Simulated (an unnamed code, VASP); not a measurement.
# ZnS (Wurtzite-2H): VASP beside the unnamed code, part 2 of 2

Aim: how closely do two programs agree when they are given the same cell, functional and k mesh? The cell is taken from a series of runs on this material, whose earlier steps may have relaxed, scaled, displaced or heated it; both programs get it as it stands.

VASP 6.6.1 and the unnamed code.

So far: Set-up; the unnamed code: zone-centre phonons, r2SCAN.

## (3) VASP: zone-centre phonons, r2SCAN

Level of this step: r2SCAN; plane waves and PAW (Zn, S) (VASP).

The same cell, functional and mesh now go to VASP, with its own data sets.

Lines of VASP's logs that name or quote its potential files are left out.

INCAR reads:

```
SYSTEM = ZnS
PREC = Accurate
ENCUT = 550
EDIFF = 1E-08
NELM = 120
ISMEAR = 0
SIGMA = 0.01
LREAL = .FALSE.
ALGO = Normal
METAGGA = R2SCAN
LASPH = .TRUE.
NBANDS = 24
LORBIT = 11
LWAVE = .FALSE.
LCHARG = .FALSE.
ISIF = 2
IBRION = 6
NFREE = 2
POTIM = 0.015
NSW = 1
GGA_COMPAT = .FALSE.
EFERMI = MIDGAP
LMIXTAU = .TRUE.
KPAR = 2
```

POSCAR reads:

```
ZnS
1.0
    3.7872631377      0.0000000000      0.0000000000
   -1.8936315688      3.2798660881      0.0000000000
    0.0000000000      0.0000000000      6.2175661265
Zn S
2 2
Direct
    0.3333333334      0.6666666668      0.0004718976
    0.6666666668      0.3333333334      0.5004718976
    0.3333333334      0.6666666668      0.3745281024
    0.6666666668      0.3333333334      0.8745281024
```

KPOINTS reads:

```
Automatic mesh
0
Gamma
9 9 4
0 0 0
```

PAW data sets: Zn and S (PBE family, release 64).

Run with:

```bash
> mpirun -np 2 vasp_std
```

Numbers of over 12 decimals in the logs are rounded to 6 here.

The program printed:

```text
[banner, memory and clock lines left out]
running    2 mpi-ranks, on    1 nodes
 distrk:  each k-point on    1 cores,    2 groups
 distr:  one band on    1 cores,    1 groups

 POSCAR found type information on POSCAR ZnS
 POSCAR found :  2 types and       4 ions
|                                                                             |
|               ----> ADVICE to this user running VASP <----                  |
|                                                                             |
|     You enforced a specific xc type in the INCAR file but a different       |
|     [... a line on the potential file left out ...]
|     I HOPE YOU KNOW WHAT YOU ARE DOING!                                     |
|                                                                             |

 LDA part: xc-table for (None), standard interpolation
 POSCAR, INCAR and KPOINTS ok, starting setup
 FFT: planning ... GRIDC
 FFT: planning ... GRID_SOFT
 FFT: planning ... GRID
 WAVECAR not read
 entering main loop
       N       E                     dE             d eps       ncg     rms          rms(c)
DAV:   1     0.218339992068E+03    0.21834E+03   -0.18552E+04  1728   0.194E+03
DAV:   2    -0.209795374039E+02   -0.23932E+03   -0.23169E+03  1816   0.384E+02
DAV:   3    -0.433946661290E+02   -0.22415E+02   -0.22289E+02  2144   0.118E+02
DAV:   4    -0.438377929119E+02   -0.44313E+00   -0.44286E+00  2032   0.173E+01
DAV:   5    -0.438451577585E+02   -0.73648E-02   -0.73644E-02  2200   0.207E+00    0.105E+01
DAV:   6    -0.396801408927E+02    0.41650E+01   -0.35148E+00  2128   0.493E+01    0.942E+00
DAV:   7    -0.370947687090E+02    0.25854E+01   -0.11279E+00  1760   0.128E+01    0.463E+00
DAV:   8    -0.376501041392E+02   -0.55534E+00   -0.89662E-01  1872   0.679E+00    0.143E+00
DAV:   9    -0.377034743248E+02   -0.53370E-01   -0.23660E-01  1744   0.434E+00    0.860E-01
DAV:  10    -0.376629871426E+02    0.40487E-01   -0.83227E-02  1800   0.261E+00    0.475E-01
DAV:  11    -0.377062077926E+02   -0.43221E-01   -0.34046E-02  1792   0.170E+00    0.160E-01
DAV:  12    -0.377129760404E+02   -0.67682E-02   -0.18475E-02  1848   0.106E+00    0.858E-02
DAV:  13    -0.377142954965E+02   -0.13195E-02   -0.92805E-04  2384   0.321E-01    0.401E-02
DAV:  14    -0.377181498988E+02   -0.38544E-02   -0.52222E-03  1784   0.605E-01    0.759E-02
[...]
DAV:  19    -0.377187019491E+02   -0.50465E-06   -0.51552E-07  1872   0.702E-03    0.718E-04
DAV:  20    -0.377187027907E+02   -0.84167E-06   -0.96402E-08  2192   0.276E-03    0.642E-04
DAV:  21    -0.377187025547E+02    0.23605E-06   -0.15285E-08  1384   0.179E-03    0.783E-04
DAV:  22    -0.377187026440E+02   -0.89302E-07   -0.13116E-08  1232   0.214E-03    0.310E-04
DAV:  23    -0.377187024850E+02    0.15900E-06   -0.71959E-09  1216   0.706E-04    0.111E-04
DAV:  24    -0.377187025085E+02   -0.23520E-07   -0.18510E-09  1008   0.406E-04    0.106E-04
DAV:  25    -0.377187024952E+02    0.13263E-07   -0.35594E-10   976   0.206E-04    0.759E-05
DAV:  26    -0.377187024943E+02    0.97134E-09   -0.96113E-11   960   0.145E-04
   1 F= -.37718702E+02 E0= -.37718702E+02  d E =0.000000E+00
[... from here on, the cycles between the ionic steps are left out ...]
   2 F= -.37718032E+02 E0= -.37718032E+02  d E =0.000000E+00
   4 F= -.37717728E+02 E0= -.37717728E+02  d E =0.000000E+00
   5 F= -.37718005E+02 E0= -.37718005E+02  d E =0.000000E+00
   6 F= -.37717918E+02 E0= -.37717918E+02  d E =0.000000E+00
   7 F= -.37717918E+02 E0= -.37717918E+02  d E =0.000000E+00
   8 F= -.37717596E+02 E0= -.37717596E+02  d E =0.000000E+00
 Finite differences progress:
  Degree of freedom:   4/  4
  Displacement:        1/  2
  Total:               7/  8
 bond charge predicted
       N       E                     dE             d eps       ncg     rms          rms(c)
DAV:   1    -0.377116523535E+02    0.59439E-02   -0.86138E-01  2064   0.415E+00    0.393E-01
DAV:   2    -0.377169199384E+02   -0.52676E-02   -0.48565E-02  2560   0.188E+00    0.154E-01
DAV:   3    -0.377174765638E+02   -0.55663E-03   -0.13547E-03  2288   0.563E-01    0.125E-01
DAV:   4    -0.377174711765E+02    0.53874E-05   -0.47530E-04  2328   0.261E-01    0.492E-02
DAV:   5    -0.377175055934E+02   -0.34417E-04   -0.23638E-04  2152   0.256E-01    0.140E-02
DAV:   6    -0.377175406302E+02   -0.35037E-04   -0.98183E-05  2120   0.716E-02    0.183E-02
DAV:   7    -0.377175577209E+02   -0.17091E-04   -0.83851E-06  2544   0.261E-02    0.104E-02
DAV:   8    -0.377175545015E+02    0.32194E-05   -0.90027E-07  2336   0.993E-03    0.709E-03
DAV:   9    -0.377175579316E+02   -0.34302E-05   -0.19111E-06  2168   0.146E-02    0.926E-04
DAV:  10    -0.377175578369E+02    0.94715E-07   -0.15343E-07  2400   0.432E-03    0.806E-04
DAV:  11    -0.377175580166E+02   -0.17967E-06   -0.22352E-08  1912   0.167E-03    0.498E-04
DAV:  12    -0.377175580267E+02   -0.10141E-07   -0.92532E-09  1464   0.973E-04    0.305E-04
DAV:  13    -0.377175580797E+02   -0.52970E-07   -0.38084E-09  1224   0.100E-03    0.457E-04
DAV:  14    -0.377175580724E+02    0.73037E-08   -0.15053E-09  1104   0.656E-04
   9 F= -.37717558E+02 E0= -.37717558E+02  d E =0.000000E+00
 Finite differences progress:
  Degree of freedom:   4/  4
  Displacement:        2/  2
  Total:               8/  8
```

From OUTCAR (step 3):

```text
ion  position               nearest neighbor table
   1  0.333  0.667  0.000-   4 2.32   4 2.32   4 2.32   3 2.33
   2  0.667  0.333  0.500-   3 2.32   3 2.32   3 2.32   4 2.33
   3  0.333  0.667  0.375-   2 2.32   2 2.32   2 2.32   1 2.33
   4  0.667  0.333  0.875-   1 2.32   1 2.32   1 2.32   2 2.33

  LATTYP: Found a hexagonal cell.
 ALAT       =     3.7872631377
 C/A-ratio  =     1.6417042863

 Subroutine GETGRP returns: Found 12 space group operations
 (whereof  6 operations were pure point group operations)

The static configuration has the point symmetry C_3v.
 The point group associated with its full space group is C_6v.

 Found     36 irreducible k-points:

   k-points           NKPTS =     36   k-points in BZ     NKDIM =     36   number of bands    NBANDS=     24

   dimension x,y,z NGX =    30 NGY =   30 NGZ =   48
   dimension x,y,z NGXF=    60 NGYF=   60 NGZF=   96

   ENCUT  =  550.0 eV  40.42 Ry    6.36 a.u.   7.24  7.24 11.89*2*pi/ulx,y,z

   NELECT =      36.0000    total number of electrons

 k-points in reciprocal lattice and weights: Automatic mesh
   0.00000000  0.00000000  0.00000000       0.003
   0.11111111 -0.00000000  0.00000000       0.019
   0.22222222 -0.00000000  0.00000000       0.019
   0.33333333  0.00000000  0.00000000       0.019
   0.44444444 -0.00000000  0.00000000       0.019
   0.11111111  0.11111111  0.00000000       0.019
   0.22222222  0.11111111  0.00000000       0.037
   0.33333333  0.11111111  0.00000000       0.037
   0.44444444  0.11111111  0.00000000       0.019
[...]
0.33333333  0.22222222  0.50000000       0.037
   0.33333333  0.33333333  0.50000000       0.006

 average (electrostatic) potential at core
       1 -41.6271       2 -41.6234       3 -91.4458       4 -91.4500

 E-fermi :   3.4849

 k-point     1 :       0.0000    0.0000    0.0000
  band No.  band energies     occupation
    ...
     14       1.1102      2.00000
     15       1.1102      2.00000
     16       1.9585      2.00000
     17       2.0599      2.00000
     18       2.0599      2.00000
     19       4.9100      0.00000
     20       5.7194      0.00000
     21       8.8479      0.00000
     22       8.8479      0.00000
     23       9.1167      0.00000
    ...

 k-point     2 :       0.1111   -0.0000    0.0000
  band No.  band energies     occupation
    ...
     14       0.4658      2.00000
     15       0.9072      2.00000
     16       1.3659      2.00000
     17       1.8459      2.00000
     18       1.9519      2.00000
     19       5.5320      0.00000
     20       6.2940      0.00000
     21       8.4586      0.00000
     22       9.0968      0.00000
     23       9.3629      0.00000
    ...

 k-point     3 :       0.2222   -0.0000    0.0000
  band No.  band energies     occupation
    ...
     14      -0.7523      2.00000
     15       0.1407      2.00000
     16       0.4549      2.00000
     17       1.4938      2.00000
     18       1.6721      2.00000
     19       6.4232      0.00000
     20       6.6903      0.00000
     21       8.4060      0.00000
     22       9.1570      0.00000
     23       9.5004      0.00000
    ...

  Total        0.5317509      0.5317509      0.6907192      0.0000000      0.0000000     -0.0000000
  in kB       11.0310483     11.0310483     14.3288096      0.0000000      0.0000000     -0.0000000
  external PRESSURE =      12.1303021 kB  Pullay stress =       0.0000000 kB

  energy-cutoff  :      550.00
  volume of cell :       77.23
      direct lattice vectors                 reciprocal lattice vectors
     3.787263138  0.000000000  0.000000000     0.264042915  0.152445248  0.000000000
    -1.893631569  3.279866088  0.000000000     0.000000000  0.304890496  0.000000000
     0.000000000  0.000000000  6.217566127     0.000000000  0.000000000  0.160834638

 POSITION                                       TOTAL-FORCE (eV/Angst)
 -----------------------------------------------------------------------------------
      0.00000      2.18658      0.00293        -0.000000     -0.000000     -0.074987
      1.89363      1.09329      3.11172        -0.000000     -0.000000     -0.034237
      0.00000      2.18658      2.31365         0.000000      0.000000      0.160058
      1.89363      1.09329      5.43744         0.000000     -0.000000     -0.050835
 -----------------------------------------------------------------------------------
    total drift:                               -0.000000     -0.000000     -0.027352

  FREE ENERGIE OF THE ION-ELECTRON SYSTEM (eV)
  ---------------------------------------------------
  free  energy   TOTEN  =       -37.7175580724 eV

  energy  without entropy=      -37.7175580724  energy(sigma->0) =      -37.71755807

 Eigenvectors and eigenvalues of the dynamical matrix
 ----------------------------------------------------

   1 f  =   10.393678 THz    65.305404 2PiTHz  346.695774 cm-1    42.984778 meV
             X         Y         Z           dx          dy          dz
      0.000000  2.186577  0.002934    -0.000000   -0.000000    0.129566
      1.893632  1.093289  3.111717     0.000000    0.000000   -0.129566
      0.000000  2.186577  2.328653    -0.000000   -0.000000   -0.695135
      1.893632  1.093289  5.437436     0.000000    0.000000    0.695135

   2 f  =    8.676329 THz    54.514980 2PiTHz  289.411167 cm-1    35.882395 meV
             X         Y         Z           dx          dy          dz
      0.000000  2.186577  0.002934    -0.161519   -0.312453    0.000000
      1.893632  1.093289  3.111717     0.161519    0.312453    0.000000
      0.000000  2.186577  2.328653    -0.281689   -0.544918   -0.000000
      1.893632  1.093289  5.437436     0.281689    0.544918   -0.000000

   3 f  =    8.676329 THz    54.514980 2PiTHz  289.411167 cm-1    35.882395 meV
             X         Y         Z           dx          dy          dz
      0.000000  2.186577  0.002934    -0.312453    0.161519    0.000000
      1.893632  1.093289  3.111717     0.312453   -0.161519    0.000000
      0.000000  2.186577  2.328653    -0.544918    0.281689   -0.000000
      1.893632  1.093289  5.437436     0.544918   -0.281689   -0.000000

   4 f  =    8.446296 THz    53.069641 2PiTHz  281.738099 cm-1    34.931057 meV
             X         Y         Z           dx          dy          dz
      0.000000  2.186577  0.002934    -0.185575   -0.358981    0.000000
      1.893632  1.093289  3.111717    -0.185575   -0.358981    0.000000
      0.000000  2.186577  2.328653     0.266463    0.515453   -0.000000
      1.893632  1.093289  5.437436     0.266463    0.515453   -0.000000

   5 f  =    8.446296 THz    53.069641 2PiTHz  281.738099 cm-1    34.931057 meV
             X         Y         Z           dx          dy          dz
      0.000000  2.186577  0.002934    -0.358981    0.185575    0.000000
      1.893632  1.093289  3.111717    -0.358981    0.185575    0.000000
      0.000000  2.186577  2.328653     0.515453   -0.266463   -0.000000
      1.893632  1.093289  5.437436     0.515453   -0.266463   -0.000000

   6 f  =    8.358367 THz    52.517166 2PiTHz  278.805100 cm-1    34.567411 meV
             X         Y         Z           dx          dy          dz
      0.000000  2.186577  0.002934     0.000000    0.000000    0.399923
      1.893632  1.093289  3.111717     0.000000    0.000000    0.399923
      0.000000  2.186577  2.328653    -0.000000   -0.000000   -0.583148
      1.893632  1.093289  5.437436    -0.000000   -0.000000   -0.583148

   7 f  =    5.791973 THz    36.392037 2PiTHz  193.199411 cm-1    23.953663 meV
             X         Y         Z           dx          dy          dz
      0.000000  2.186577  0.002934    -0.000000    0.000000    0.695135
      1.893632  1.093289  3.111717     0.000000   -0.000000   -0.695135
      0.000000  2.186577  2.328653    -0.000000   -0.000000    0.129566
      1.893632  1.093289  5.437436     0.000000    0.000000   -0.129566

   8 f  =    2.064855 THz    12.973864 2PiTHz   68.876134 cm-1     8.539548 meV
             X         Y         Z           dx          dy          dz
      0.000000  2.186577  0.002934    -0.281684   -0.544921    0.000000
      1.893632  1.093289  3.111717     0.281684    0.544921    0.000000
      0.000000  2.186577  2.328653     0.161516    0.312454    0.000000
      1.893632  1.093289  5.437436    -0.161516   -0.312454    0.000000

   9 f  =    2.064855 THz    12.973864 2PiTHz   68.876134 cm-1     8.539548 meV
             X         Y         Z           dx          dy          dz
      0.000000  2.186577  0.002934    -0.544921    0.281684   -0.000000
      1.893632  1.093289  3.111717     0.544921   -0.281684   -0.000000
      0.000000  2.186577  2.328653     0.312454   -0.161516   -0.000000
      1.893632  1.093289  5.437436    -0.312454    0.161516   -0.000000

  10 f/i=    0.021768 THz     0.136773 2PiTHz    0.726108 cm-1     0.090026 meV
             X         Y         Z           dx          dy          dz
      0.000000  2.186577  0.002934    -0.573309    0.089504   -0.000000
      1.893632  1.093289  3.111717    -0.573309    0.089504   -0.000000
      0.000000  2.186577  2.328653    -0.399274    0.062334   -0.000000
      1.893632  1.093289  5.437436    -0.399274    0.062334   -0.000000

  11 f/i=    0.021768 THz     0.136773 2PiTHz    0.726108 cm-1     0.090026 meV
             X         Y         Z           dx          dy          dz
      0.000000  2.186577  0.002934     0.089504    0.573309   -0.000000
      1.893632  1.093289  3.111717     0.089504    0.573309   -0.000000
      0.000000  2.186577  2.328653     0.062334    0.399274   -0.000000
      1.893632  1.093289  5.437436     0.062334    0.399274   -0.000000

  12 f/i=    0.081712 THz     0.513414 2PiTHz    2.725631 cm-1     0.337935 meV
             X         Y         Z           dx          dy          dz
      0.000000  2.186577  0.002934     0.000000   -0.000000   -0.583148
      1.893632  1.093289  3.111717     0.000000   -0.000000   -0.583148
      0.000000  2.186577  2.328653     0.000000   -0.000000   -0.399923
      1.893632  1.093289  5.437436     0.000000   -0.000000   -0.399923

 ELASTIC MODULI CONTR FROM IONIC RELAXATION (kBar)
 Direction    XX          YY          ZZ          XY          YZ          ZX
 --------------------------------------------------------------------------------
 XX        -358.6276    163.2801    161.3558     -0.0000      0.0000      0.0000
 YY         163.2801   -358.6276    161.3558     -0.0000     -0.0000     -0.0000
 ZZ         161.3558    161.3558   -266.5576      0.0000      0.0000     -0.0000
 XY          -0.0000     -0.0000      0.0000   -260.9538      0.0000      0.0000
 YZ          -0.0000     -0.0000      0.0000      0.0000   -102.6783     -0.0000
 ZX           0.0000     -0.0000     -0.0000      0.0000     -0.0000   -102.6941
 --------------------------------------------------------------------------------

 total charge
# of ion       s       p       d       tot
------------------------------------------
    1        0.505   0.492   9.821  10.818
    2        0.505   0.492   9.821  10.818
    3        1.302   2.478   0.000   3.780
    4        1.302   2.478   0.000   3.780
--------------------------------------------------
tot          3.615   5.939  19.641  29.195

[... 3 further parts left out ...]
```

CONTCAR:

```
ZnS
   1.00000000000000
     3.7872631377000001    0.0000000000000000    0.0000000000000000
    -1.8936315688000001    3.2798660880999999    0.0000000000000000
     0.0000000000000000    0.0000000000000000    6.2175661265000004
  Zn              S
     2     2
Direct
     0.3333333333999988    0.6666666667999976    0.0004718976000007
     0.6666666667999976    0.3333333333999988    0.5004718976000007
     0.3333333333999989    0.6666666667999978    0.3721155828232363
     0.6666666667999976    0.3333333333999988    0.8745281023999993
```

Levels, forces or a CONTCAR printed for this step are those of its last displaced cell, not of the structure at rest.

## (4) Comparison

Known differences besides the potentials themselves: VASP keeps PBE cores, the unnamed code makes them for the functional; fixed occupations in the unnamed code, narrow Gaussian smearing in VASP; the cutoff is 500 eV in the unnamed code and 550 eV in VASP; VASP uses finite displacements, the unnamed code perturbation theory. Total energies have different zeros and are not compared.

Both answers:

| quantity | unnamed code | VASP | difference |
| --- | --- | --- | --- |
| optical mode 1 to 2 (cm⁻¹) | 70.4 | 68.9 | +2.21 % |
| optical mode 3 (cm⁻¹) | 197.4 | 193.2 | +2.19 % |
| optical mode 4 (cm⁻¹) | 276.4 | 278.8 | -0.88 % |
| optical mode 5 to 6 (cm⁻¹) | 280.4 | 281.7 | -0.47 % |
| optical mode 7 to 8 (cm⁻¹) | 287.9 | 289.4 | -0.53 % |
| optical mode 9 (cm⁻¹) | 345.5 | 346.7 | -0.34 % |

Modes are paired by rising frequency, not by their patterns, so a pair may set unlike modes beside each other; they are those without the splitting of longitudinal modes.

## (5) Outcome

| Property | Result |
| --- | --- |
| r.m.s. difference of the optical zone-centre modes, each program's sorted by frequency (zone-centre phonons, r2SCAN) | 2.1 cm⁻¹ |
| difference in optical mode 1 to 2 (zone-centre phonons, r2SCAN) | +2.2 % |

What this shows: The r.m.s. difference of the optical zone-centre modes, each program's sorted by frequency is 2.1 cm⁻¹ (zone-centre phonons, r2SCAN). Among the rows given in per cent, the largest difference of the zone-centre phonons, r2SCAN pair is in optical mode 1 to 2, +2.2 %. How closely two codes agree says nothing of how well the functional describes the real material.

[Lines on the potential files, build, host, timing and source positions are cut from VASP's logs without a mark.]

[Logs are printed without paths, hosts, clocks, repeated set-up lines and the standing remarks that a program may print on its own settings, such as how far it seeks lower states.]

[Hosts, paths, dates, database ids (printed as entryN), source tags and the programs' standing remarks are cut or masked in the printed files.]

[VASP runs that did not converge can be left out without a line of their own.]
